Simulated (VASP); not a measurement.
# Al2Cu (Khatyrkite): molecular dynamics, part 3 of 3

How do the atoms of Al2Cu (Khatyrkite) move at these temperatures? The start is a cell from a database of measured crystal structures.

VASP 6.6.1; PBEsol; plane waves and PAW (Cu, Al).

So far. Step 2 (Relax the host): The run ended after 8 ionic steps, 0.043 eV below its first step, once forces and stress met EDIFFG = -0.02.

## Step 3: Molecular dynamics (continued)

Parts of OUTCAR (step 3):

```text
 Found      4 irreducible k-points:

   k-points           NKPTS =      4   k-points in BZ     NKDIM =      4   number of bands    NBANDS=     92

   dimension x,y,z NGX =    24 NGY =   24 NGZ =   40
   dimension x,y,z NGXF=    48 NGYF=   48 NGZF=   80

   ENCUT  =  260.0 eV  19.11 Ry    4.37 a.u.   7.85  7.85 12.81*2*pi/ulx,y,z

   NELECT =     136.0000    total number of electrons

 E-fermi :   7.9067

 k-point     1 :       0.2500    0.2500    0.2500
  band No.  band energies     occupation
    ...
     65       7.2770      2.00000
     66       7.6249      1.99711
     67       7.7511      1.94739
     68       7.8621      1.47597
     69       7.9227      0.81703
     70       8.8064      0.00000
     71       8.9431      0.00000
     72       9.4311      0.00000
     73       9.7367      0.00000
     74       9.8576      0.00000
    ...

 k-point     2 :      -0.2500    0.2500    0.2500
  band No.  band energies     occupation
    ...
     65       7.2508      2.00000
     66       7.5784      1.99902
     67       7.7268      1.96970
     68       7.8473      1.59760
     69       7.9405      0.62711
     70       8.8406      0.00000
     71       8.9575      0.00000
     72       9.4872      0.00000
     73       9.7267      0.00000
     74       9.8229      0.00000
    ...

  Total       -3.8147117    -10.3956685    -18.4721959     -0.1125432     -2.4059255      0.7432266
  in kB      -17.6046853    -47.9754400    -85.2481712     -0.5193809    -11.1032144      3.4299501
  external PRESSURE =     -50.2760989 kB  Pullay stress =       0.0000000 kB

  energy-cutoff  :      260.00
  volume of cell :      347.17
      direct lattice vectors                 reciprocal lattice vectors
     5.968318913  0.000000000  0.000000000     0.167551368  0.000000000  0.000000000
     0.000000000  5.968318913  0.000000000     0.000000000  0.167551368  0.000000000
     0.000000000  0.000000000  9.746304916     0.000000000  0.000000000  0.102602987

 POSITION                                       TOTAL-FORCE (eV/Angst)
 -----------------------------------------------------------------------------------
      0.11991      5.84641      1.33392        -0.256116      0.733962     -0.628744
      5.90803      0.04423      6.20280         0.393998      0.174562     -0.400418
      2.87918      2.92249      3.53673         0.397214     -0.137264      1.110457
      2.85216      2.81165      8.46144         0.634059      0.703373      0.335182
      5.80000      0.01644      3.70537         1.088752     -0.199118     -0.867382
      5.95163      0.10525      8.72227         0.825997     -0.236869     -1.345282
      3.08254      3.17406      6.10359        -0.684525     -0.729095     -0.671597
      3.12085      3.06399      1.20147        -0.191096     -0.668748     -0.579794
      1.07531      2.07284      0.20519        -0.363643     -0.564120     -0.307865
      0.83753      1.93799      4.81646         0.534904      0.886360      0.150963
      3.97160      4.96639      2.44184         0.424530     -0.325702     -0.396107
      4.04861      5.06746      7.32348        -0.590475     -0.221838      0.281439
      5.12144      2.08898      2.36247        -0.516168     -0.466232      0.088304
      5.05587      2.15675      7.23936        -0.198238     -0.327468      0.367747
      1.75817      4.92710      4.77969         0.835384     -0.219336      0.474278
      2.08346      5.02930      9.62417        -0.129338     -0.261259      0.194402
      2.15791      0.68365      2.64297        -0.819792      1.086890     -0.600283
      2.04051      0.90867      7.17666        -0.038304      0.111985      0.194003
      4.91209      4.07026      4.80639         0.101813     -0.825558      0.297593
      4.99149      3.93632      9.65310         0.191225     -0.018094      0.077140
      3.99770      0.87739      9.65842        -0.508074      0.683781      0.685660
      4.00995      0.94601      4.75790        -1.294524      0.707932      0.854069
      1.01525      3.89697      2.32957         0.041658      0.054843      0.254730
      0.96945      3.99305      7.23400         0.119589      0.042811      0.438933
 -----------------------------------------------------------------------------------
    total drift:                               -0.001169     -0.014203      0.007430

  FREE ENERGIE OF THE ION-ELECTRON SYSTEM (eV)
  ---------------------------------------------------
  free  energy   TOTEN  =      -102.5929875826 eV

  energy  without entropy=     -102.4844974631  energy(sigma->0) =     -102.53874252

[... 5 further parts left out ...]
```

The trajectory, sampled:

| time (fs) | T (K) | potential (meV/atom) |
| --- | --- | --- |
| 2.0 | 501 | 0.0 |
| 22.0 | 254 | 31.1 |
| 42.0 | 128 | 47.8 |
| 62.0 | 245 | 37.0 |
| 82.0 | 288 | 36.5 |
| 102.0 | 396 | 28.6 |
| 122.0 | 354 | 37.9 |
| 142.0 | 285 | 49.8 |
| 160.0 | 388 | 41.4 |
| 180.0 | 413 | 44.4 |
| 200.0 | 345 | 58.2 |
| 220.0 | 396 | 57.5 |
| 240.0 | 498 | 51.4 |
| 260.0 | 579 | 47.8 |
| 280.0 | 483 | 64.0 |
| 300.0 | 474 | 68.7 |

Mean square displacement at the end: Cu 0.037 Å², Al 0.032 Å².

Positions (Å) and forces (eV/Å) at 300.0 fs:

```xyz
24
Lattice="5.968 0.000 0.000 0.000 5.968 0.000 0.000 0.000 9.746" Properties=species:S:1:pos:R:3:forces:R:3 pbc="T T T"
Cu    0.120    5.846    1.334   -0.256    0.734   -0.629
Cu    5.908    0.044    6.203    0.394    0.175   -0.400
Cu    2.879    2.922    3.537    0.397   -0.137    1.110
Cu    2.852    2.812    8.461    0.634    0.703    0.335
Cu    5.800    0.016    3.705    1.089   -0.199   -0.867
Cu    5.952    0.105    8.722    0.826   -0.237   -1.345
Cu    3.083    3.174    6.104   -0.685   -0.729   -0.672
Cu    3.121    3.064    1.201   -0.191   -0.669   -0.580
Al    1.075    2.073    0.205   -0.364   -0.564   -0.308
Al    0.838    1.938    4.816    0.535    0.886    0.151
Al    3.972    4.966    2.442    0.425   -0.326   -0.396
Al    4.049    5.067    7.323   -0.590   -0.222    0.281
Al    5.121    2.089    2.362   -0.516   -0.466    0.088
Al    5.056    2.157    7.239   -0.198   -0.327    0.368
Al    1.758    4.927    4.780    0.835   -0.219    0.474
Al    2.083    5.029    9.624   -0.129   -0.261    0.194
Al    2.158    0.684    2.643   -0.820    1.087   -0.600
Al    2.041    0.909    7.177   -0.038    0.112    0.194
Al    4.912    4.070    4.806    0.102   -0.826    0.298
Al    4.991    3.936    9.653    0.191   -0.018    0.077
Al    3.998    0.877    9.658   -0.508    0.684    0.686
Al    4.010    0.946    4.758   -1.295    0.708    0.854
Al    1.015    3.897    2.330    0.042    0.055    0.255
Al    0.969    3.993    7.234    0.120    0.043    0.439
```

Numbers from this step:

```yaml
electronic_cycles: 653
electrons: 136
mean_temperature_over_the_second_half: 444.5 K
mean_potential_energy_over_the_second_half: -4.290 eV/atom
```

Second half of the stage. Table of pair distribution g(r) by r; read off at these points:

| r (Å) | Al-Al | Al-Cu | Cu-Cu |
| --- | --- | --- | --- |
| 0.04 | 0 | 0 | 0 |
| 0.21 | 0 | 0 | 0 |
| 0.47 | 0 | 0 | 0 |
| 0.64 | 0 | 0 | 0 |
| 0.90 | 0 | 0 | 0 |
| 1.07 | 0 | 0 | 0 |
| 1.24 | 0 | 0 | 0 |
| 1.50 | 0 | 0 | 0 |
| 1.67 | 0 | 0 | 0 |
| 1.84 | 0 | 0 | 0 |
| 2.10 | 0 | 0 | 0 |
| 2.27 | 0 | 0.103 | 1.44 |
| 2.53 | 0.415 | 7.58 | 3.19 |
| 2.70 | 1.65 | 3.11 | 0.036 |
| 2.87 | 2.30 | 0.04 | 0 |
| 3.13 | 4.53 | 0 | 0 |
| 3.30 | 1.98 | 0 | 0 |
| 3.47 | 0.22 | 0 | 0 |
| 3.73 | 0 | 0 | 0 |
| 3.90 | 0 | 0.187 | 0 |
| 4.16 | 0 | 3.10 | 2.44 |
| 4.33 | 0.258 | 4.02 | 1.71 |
| 4.50 | 0.723 | 0.929 | 0.262 |
| 4.76 | 2.36 | 0 | 2.71 |
| 4.84 | 2.45 | 0 | 4.49 |
| 4.93 | 2.12 | 0 | 4.14 |
| 5.10 | 0.522 | 0.079 | 0.938 |
| 5.36 | 0.245 | 1.49 | 0 |
| 5.53 | 1.37 | 2.50 | 0 |
| 5.70 | 2.20 | 0.897 | 0 |
| 5.79 | 2.15 | 0.263 | 0 |
| 5.96 | 3.19 | 0 | 4.54 |

From every step, with the plain mean of all displacements taken off; figures from the saved frames alone differ a little. The mean square displacement by time:

| time (fs) | Cu (Å²) | Al (Å²) |
| --- | --- | --- |
| 10 | 0.0014 | 0.0047 |
| 20 | 0.0051 | 0.0157 |
| 30 | 0.0098 | 0.0256 |
| 40 | 0.0142 | 0.0293 |
| 50 | 0.0175 | 0.0275 |
| 60 | 0.0191 | 0.0238 |
| 70 | 0.0187 | 0.0206 |
| 80 | 0.0163 | 0.018 |
| 90 | 0.0131 | 0.0159 |
| 100 | 0.0105 | 0.0149 |
| 110 | 0.0096 | 0.0161 |
| 120 | 0.0103 | 0.0196 |
| 130 | 0.0122 | 0.0233 |
| 140 | 0.0142 | 0.0246 |
| 150 | 0.0161 | 0.0235 |
| 160 | 0.0178 | 0.022 |
| 170 | 0.0196 | 0.0223 |
| 180 | 0.0215 | 0.0249 |
| 190 | 0.0233 | 0.0285 |
| 200 | 0.0241 | 0.0311 |
| 210 | 0.0231 | 0.032 |
| 220 | 0.0204 | 0.0317 |
| 230 | 0.0167 | 0.0309 |
| 240 | 0.0135 | 0.0298 |
| 250 | 0.0128 | 0.0282 |
| 260 | 0.0159 | 0.0271 |
| 270 | 0.0221 | 0.0272 |
| 280 | 0.0291 | 0.0286 |
| 290 | 0.035 | 0.0299 |

## Step 4: Results

```yaml
stage_1_nhc_500_to_500_k: mean temperature over the second half 444 K
```

**Reading.** Over the second half of the last stage the temperature averages 444 K, against a target of 500 K at its end. The stage lasts 298 fs, and over its second half the mean square displacements average 0.021 Å² for Cu and 0.028 Å² for Al. In the last stage some displacements still grow at the end, so the places and amplitudes are not settled. The run is short and the cell small, so averages carry sampling noise and a crystal can overheat past its melting point. The mean temperature lies 11 % under its target: the short run had not settled, so its averages are not those of equilibrium. Pair distances beyond half the cell's width count periodic images.

Run times and hardware (VASP, PBEsol, Al2Cu), all on 4 MPI ranks of AMD EPYC 7R43 (Zen 3), shared host:

| run | atoms | k-mesh | cutoff | wall time |
| --- | --- | --- | --- | --- |
| cell relaxation | 6 | 6×6×6 | 390 eV | 71 s |
| dynamics of 150 steps | 24 | 2×2×2 | 260 eV | 11 min |

[Lines on the potential files, build, host, timing and source positions are cut from VASP's logs without a mark.]

[Logs are printed without paths, hosts, clocks, repeated set-up lines and the standing remarks that a program may print on its own settings, such as how far it seeks lower states.]

[Hosts, paths, dates, database ids (printed as entryN), source tags and the programs' standing remarks are cut or masked in the printed files.]

[Runs that stopped without an error message from VASP are left out.]
